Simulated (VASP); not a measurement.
# LaBRh3 (Pm-3m) in VASP: relaxation of the atoms with r2SCAN

Aim: the relaxation of the atoms of LaBRh3 with r2SCAN.

Everything below comes from runs of VASP 6.6.1. Logs are shortened: lines on timing, memory, paths and dates and some standing lists are left out, and cuts for length are marked.

## Step 1: The cell of the first run

Symmetry: Pm-3m, No. 221, cubic system. The conventional cell has a = 4.201 Å, b = 4.201 Å, c = 4.201 Å, α = 90.00°, β = 90.00°, γ = 90.00°. Within 3.9 Å of La (site symmetry m-3m) lie 12 Rh at 2.97 Å and 8 B at 3.64 Å. Within 2.8 Å of B (site symmetry m-3m) lie 6 Rh at 2.10 Å. Rh (site symmetry 4/mmm) has 2 B at 2.10 Å within 2.8 Å.

## Step 2: Relaxation of the atoms, r2SCAN

File POSCAR:

```
LaBRh3
1.0
    4.2014775500      0.0000000000      0.0000000000
    0.0000000000      4.2014775500      0.0000000000
    0.0000000000      0.0000000000      4.2014775500
La B Rh
1 1 3
Direct
    0.0000000000      0.0000000000      0.0000000000
    0.5000000000      0.5000000000      0.5000000000
    0.0000000000      0.5000000000      0.5000000000
    0.5000000000      0.0000000000      0.5000000000
    0.5000000000      0.5000000000      0.0000000000
```

File INCAR.step1:

```
SYSTEM = LaBRh3
ALGO = Normal
EDIFF = 1E-4
ENCUT = 520
GGA = PE
ISMEAR = -1
KPAR = 4
LASPH = .True.
LCHARG = .False.
LREAL = .False.
LWAVE = .True.
NELM = 60
PREC = Accurate
SIGMA = 0.1
```

File INCAR.step2:

```
SYSTEM = LaBRh3
ALGO = Normal
EDIFF = 1E-6
EDIFFG = -0.01
ENCUT = 520
IBRION = 2
ISIF = 2
ISMEAR = -1
ISTART = 1
KPAR = 4
LASPH = .True.
LCHARG = .False.
LMIXTAU = .True.
LREAL = .False.
LWAVE = .False.
METAGGA = R2SCAN
NELM = 60
NSW = 50
PREC = Accurate
SIGMA = 0.1
```

File KPOINTS:

```
k-points
0
Gamma
  8 8 8
  0 0 0
```

Potentials or basis: VASP PAW PBE potentials, release 64 (La, B, Rh_pv).

Command:

```bash
$ cat potpaw_PBE.64/La/POTCAR potpaw_PBE.64/B/POTCAR potpaw_PBE.64/Rh_pv/POTCAR > POTCAR
$ cp INCAR.step1 INCAR
$ mpirun -np 4 vasp_std > vasp.out
$ cp INCAR.step2 INCAR
$ mpirun -np 4 vasp_std > vasp.out
```

OUTCAR:

```text
SYSTEM = LaBRh3
   EDIFF = 1E-6
   EDIFFG = -0.01
   ENCUT = 520
   IBRION = 2
   ISIF = 2
   ISMEAR = -1
   ISTART = 1
   LASPH = .True.
   LREAL = .False.
   METAGGA = R2SCAN
   NELM = 60
   NSW = 50
   PREC = Accurate

 ion  position               nearest neighbor table
   1  0.000  0.000  0.000-   3 2.97   4 2.97   5 2.97   3 2.97   4 2.97   3 2.97   5 2.97   3 2.97
                             4 2.97   5 2.97   4 2.97   5 2.97
   2  0.500  0.500  0.500-   3 2.10   4 2.10   5 2.10   5 2.10   4 2.10   3 2.10
   3  0.000  0.500  0.500-   2 2.10   2 2.10   4 2.97   5 2.97   1 2.97   5 2.97   1 2.97   4 2.97
                             1 2.97   1 2.97   4 2.97   5 2.97   5 2.97   4 2.97
   4  0.500  0.000  0.500-   2 2.10   2 2.10   3 2.97   5 2.97   1 2.97   5 2.97   1 2.97   3 2.97
                             5 2.97   5 2.97   1 2.97   3 2.97   1 2.97   3 2.97
   5  0.500  0.500  0.000-   2 2.10   2 2.10   3 2.97   4 2.97   1 2.97   3 2.97   4 2.97   1 2.97
                             4 2.97   4 2.97   1 2.97   3 2.97   3 2.97   1 2.97

  LATTYP: Found a simple cubic cell.
 ALAT       =     4.2014775500

  Lattice vectors:

 A1 = (   4.2014775500,   0.0000000000,   0.0000000000)
 A2 = (   0.0000000000,   4.2014775500,   0.0000000000)
 A3 = (   0.0000000000,   0.0000000000,   4.2014775500)

Analysis of symmetry for initial positions (statically):
=====================================================================
 Subroutine PRICEL returns:
 Original cell was already a primitive cell.

 Routine SETGRP: Setting up the symmetry group for a
 simple cubic supercell.

 Subroutine GETGRP returns: Found 48 space group operations
 (whereof 48 operations were pure point group operations)
 out of a pool of 48 trial point group operations.

The static configuration has the point symmetry O_h .

Analysis of symmetry for dynamics (positions and initial velocities):
=====================================================================
 Subroutine PRICEL returns:
 Original cell was already a primitive cell.

 Routine SETGRP: Setting up the symmetry group for a
 simple cubic supercell.

 Subroutine GETGRP returns: Found 48 space group operations
 (whereof 48 operations were pure point group operations)
 out of a pool of 48 trial point group operations.

The dynamic configuration has the point symmetry O_h .

 Subroutine INISYM returns: Found 48 space group operations
 (whereof 48 operations are pure point group operations),
 and found     1 'primitive' translations

----------------------------------------------------------------------------------------

                                     Primitive cell

  volume of cell :      74.1662

  direct lattice vectors                    reciprocal lattice vectors
     4.201477550  0.000000000  0.000000000     0.238011506  0.000000000  0.000000000
     0.000000000  4.201477550  0.000000000     0.000000000  0.238011506  0.000000000
     0.000000000  0.000000000  4.201477550     0.000000000  0.000000000  0.238011506

  length of vectors
     4.201477550  4.201477550  4.201477550     0.238011506  0.238011506  0.238011506

  position of ions in fractional coordinates (direct lattice)
     0.000000000  0.000000000  0.000000000
     0.500000000  0.500000000  0.500000000
     0.000000000  0.500000000  0.500000000
     0.500000000  0.000000000  0.500000000
     0.500000000  0.500000000  0.000000000

  ion indices of the primitive-cell ions
   primitive index   ion index
                 1           1
                 2           2
                 3           3
                 4           4
                 5           5

----------------------------------------------------------------------------------------

 KPOINTS: k-points

Automatic generation of k-mesh.
 Grid dimensions read from file:
 generate k-points for:    8    8    8

 Generating k-lattice:

  Cartesian coordinates                     Fractional coordinates (reciprocal lattice)
     0.029751438  0.000000000  0.000000000     0.125000000  0.000000000  0.000000000
     0.000000000  0.029751438  0.000000000     0.000000000  0.125000000  0.000000000
     0.000000000  0.000000000  0.029751438     0.000000000  0.000000000  0.125000000

  Length of vectors
     0.029751438  0.029751438  0.029751438

  Shift w.r.t. Gamma in fractional coordinates (k-lattice)
     0.000000000  0.000000000  0.000000000

 Subroutine IBZKPT returns following result:
 ===========================================

 Found     35 irreducible k-points:

 Following reciprocal coordinates:
            Coordinates               Weight
  0.000000  0.000000  0.000000      1.000000
  0.125000  0.000000  0.000000      6.000000
  0.250000  0.000000  0.000000      6.000000
  0.375000  0.000000  0.000000      6.000000
  0.500000  0.000000  0.000000      3.000000
  0.125000  0.125000  0.000000     12.000000
[... 16 lines left out ...]
  0.375000  0.375000  0.125000     24.000000
  0.500000  0.375000  0.125000     24.000000
 [... further k-points ...]
   k-points           NKPTS =     35   k-points in BZ     NKDIM =     35   number of bands    NBANDS=     35
   number of dos      NEDOS =    301   number of ions     NIONS =      5
   total plane-waves  NPLWV =  32768
   dimension x,y,z NGX =    32 NGY =   32 NGZ =   32
   dimension x,y,z NGXF=    64 NGYF=   64 NGZF=   64
   ions per type =               1   1   3
   NGX,Y,Z   is equivalent  to a cutoff of  12.66, 12.66, 12.66 a.u.
   NGXF,Y,Z  is equivalent  to a cutoff of  25.32, 25.32, 25.32 a.u.
 SYSTEM =  LaBRh3
   PREC   = accura    normal or accurate (medium, high low for compatibility)
   ISTART =      1    job   : 0-new  1-cont  2-samecut
   ICHARG =      0    charge: 1-file 2-atom 10-const
   ISPIN  =      1    spin polarized calculation?
   LNONCOLLINEAR =      F non collinear calculations
   LSORBIT =      F    spin-orbit coupling
   LASPH  =      T    aspherical Exc in radial PAW
   ENCUT  =  520.0 eV  38.22 Ry    6.18 a.u.   7.81  7.81  7.81*2*pi/ulx,y,z
   NELM   =     60;   NELMIN=  2; NELMDL=  0     # of ELM steps
   EDIFF  = 0.1E-05   stopping-criterion for ELM
   LREAL  =      F    real-space projection
   EDIFFG = -.1E-01   stopping-criterion for IOM
   NSW    =     50    number of steps for IOM
   IBRION =      2    ionic relax: 0-MD 1-quasi-New 2-CG
   NFREE  =      1    steps in history (QN), initial steepest desc. (CG)
   ISIF   =      2    stress and relaxation
   ISYM   =      2    0-nonsym 1-usesym 2-fastsym
   POTIM  = 0.5000    time-step for ionic-motion
   TEBEG  =    0.0;   TEEND  =   0.0 temperature during run
   PSTRESS=    0.0 pullay stress
   NELECT =      59.0000    total number of electrons
   NUPDOWN=      -1.0000    fix difference up-down
   EMIN   =  10.00;   EMAX   =-10.00  energy-range for DOS
   EFERMI =   0.00;   METHOD = LEGACY
   ISMEAR =    -1;   SIGMA  =   0.10  broadening in eV -4-tet -1-fermi 0-gaus
   EFERMI_NEDOS =   21; number of points for ismear=-14 and -15
   IALGO  =     38    algorithm
   IMIX   =      4    mixing-type and parameters
     AMIX     =   0.40;   BMIX     =  1.00
     AMIX_MAG =   1.60;   BMIX_MAG =  1.00
  volume/ion in A,a.u.               =      14.83       100.10
  Fermi-wavevector in a.u.,A,eV,Ry     =   1.516899  2.866524 31.306786  2.300984
  Thomas-Fermi vector in A             =   2.626227
   LORBIT       =      0    0 simple, 1 ext, 2 COOP (PROOUT), +10 PAW based schemes
   METAGGA = R2SCAN    functional components
   LHFCALC =     F    Hartree Fock is set to
   AEXX    =    0.0000 exact exchange contribution
   IVDW    =     0    specifies the selected vdW correction
   LEPSILON=     F    determine dielectric tensor
   LRPA    =     F    only Hartree local field effects (RPA)
 conjugate gradient relaxation of ions
 non-spin polarized calculation
  energy-cutoff  :      520.00
  volume of cell :       74.17
 maximum number of plane-waves:      2016
 NGX is ok and might be reduce to    32
   NGX = 15   NGY = 15   NGZ = 15

 number of electron      58.9999968 magnetization

 Free energy of the ion-electron system (eV)
  ---------------------------------------------------
  ext. energy  EPLUGINS =         0.00000000
  ---------------------------------------------------
  free energy    TOTEN  =      -113.17204990 eV

  energy without entropy =     -113.07588972  energy(sigma->0) =     -113.12396981

 E-fermi :  10.8235     XC(G=0): -13.7456

 val. band max:       10.8186266383   @ k =   0.5000   0.3750   0.3750
 cond. band min:      10.8246269460   @ k =   0.2500   0.2500   0.1250
 fundamental gap:      0.0060003076
 Fermi energy:        10.8234676888

 k-point     1 :       0.0000    0.0000    0.0000
  band No.  band energies     occupation
      1     -36.9477      2.00000
      2     -36.9477      2.00000
      3     -36.9477      2.00000
      4     -36.4911      2.00000
      5     -36.4911      2.00000
      6     -36.4911      2.00000
[... 27 lines left out ...]
     34      14.5639      0.00000
     35      14.5639      0.00000

 k-point     2 :       0.1250    0.0000    0.0000
  band No.  band energies     occupation
      1     -36.9459      2.00000
      2     -36.9459      2.00000
      3     -36.9442      2.00000
      4     -36.4953      2.00000
      5     -36.4919      2.00000
      6     -36.4919      2.00000
[... 27 lines left out ...]
     34      14.5696      0.00000
     35      14.5696      0.00000

 k-point     3 :       0.2500    0.0000    0.0000
  band No.  band energies     occupation
      1     -36.9415      2.00000
      2     -36.9415      2.00000
      3     -36.9354      2.00000
      4     -36.5058      2.00000
      5     -36.4950      2.00000
      6     -36.4950      2.00000
[... 27 lines left out ...]
     34      14.5971      0.00000
     35      14.5971      0.00000
[... 723 lines left out ...]
 k-point    23 :       0.3750    0.3750    0.1250
  band No.  band energies     occupation
      1     -37.0287      2.00000
      2     -36.9031      2.00000
      3     -36.8411      2.00000
      4     -36.5782      2.00000
      5     -36.5314      2.00000
      6     -36.5305      2.00000
[... 27 lines left out ...]
     34      14.4284      0.00000
     35      14.5219      0.00000

 k-point    24 :       0.5000    0.3750    0.1250
  band No.  band energies     occupation
      1     -37.0347      2.00000
      2     -36.9013      2.00000
      3     -36.8328      2.00000
      4     -36.5846      2.00000
      5     -36.5354      2.00000
      6     -36.5309      2.00000
[... 27 lines left out ...]
     34      14.4499      0.00000
     35      14.5237      0.00000

 [... further k-points ...]
[... 5 lines left out ...]
  --------------------------------------------------------------------------------------
  -------------------------------------------------------------------------------------
  Total        3.7637668      3.7637668      3.7637668     -0.0000000     -0.0000000     -0.0000000
  in kB       81.3068511     81.3068511     81.3068511     -0.0000000     -0.0000000     -0.0000000
  external PRESSURE =      81.3068511 kB  Pullay stress =       0.0000000 kB

 VOLUME and BASIS-vectors are now :
 -----------------------------------------------------------------------------
  energy-cutoff  :      520.00
  volume of cell :       74.17
      direct lattice vectors                 reciprocal lattice vectors
     4.201477550  0.000000000  0.000000000     0.238011506  0.000000000  0.000000000
     0.000000000  4.201477550  0.000000000     0.000000000  0.238011506  0.000000000
     0.000000000  0.000000000  4.201477550     0.000000000  0.000000000  0.238011506

 POSITION                                       TOTAL-FORCE (eV/Angst)
 -----------------------------------------------------------------------------------
      0.00000      0.00000      0.00000         0.000000      0.000000      0.000000
      2.10074      2.10074      2.10074         0.000000      0.000000      0.000000
      0.00000      2.10074      2.10074         0.000000      0.000000      0.000000
      2.10074      0.00000      2.10074         0.000000      0.000000      0.000000
      2.10074      2.10074      0.00000         0.000000      0.000000      0.000000
 -----------------------------------------------------------------------------------
    total drift:                                0.000000     -0.000000     -0.000000

  FREE ENERGIE OF THE ION-ELECTRON SYSTEM (eV)
  ---------------------------------------------------
  free  energy   TOTEN  =      -113.1720499018 eV

  energy  without entropy=     -113.0758897237  energy(sigma->0) =     -113.12396981

 reached required accuracy - stopping structural energy minimisation
```

Wall time 76 s (4 MPI ranks of AMD EPYC 9R14 (Zen 4), shared host); peak memory 0.22 GiB.

Results:

| Item | Value |
| --- | --- |
| Free energy | -113.1720 eV |
| Pressure after relaxing | 8.1 GPa |
| Band gap on the k mesh | zero (an odd number of electrons rules out a gap without spin polarisation) |

Final structure:
```
La B Rh
1.0
     4.20148    0.00000    0.00000
     0.00000    4.20148    0.00000
     0.00000    0.00000    4.20148
La B Rh
1 1 3
Cartesian
  0.0000 0.0000 0.0000
  2.1007 2.1007 2.1007
  0.0000 2.1007 2.1007
  2.1007 0.0000 2.1007
  2.1007 2.1007 0.0000
```

Levels at points of the mesh, in eV from the Fermi level:
```tsv
k point	band 26	band 27	band 28	band 29	band 30	band 31	band 32	band 33
(0.00, 0.00, 0.00)	-0.63	-0.63	-0.63	0.15	0.27	0.27	0.27	3.74
(0.50, 0.00, 0.00)	-1.30	-1.30	-1.10	-0.90	0.27	1.87	1.87	3.49
(0.50, 0.50, 0.00)	-1.74	-1.60	-1.33	-1.20	-0.38	1.82	1.82	3.54
(0.50, 0.50, 0.50)	-1.55	0.05	0.05	0.05	2.27	2.27	2.27	3.01
```

Caveat: the relaxation stopped at its first step, so nothing moved; the PAW data sets were made with another functional, which shifts forces and pressure a little; spin-orbit coupling is left out, which moves the levels of the heavy elements.
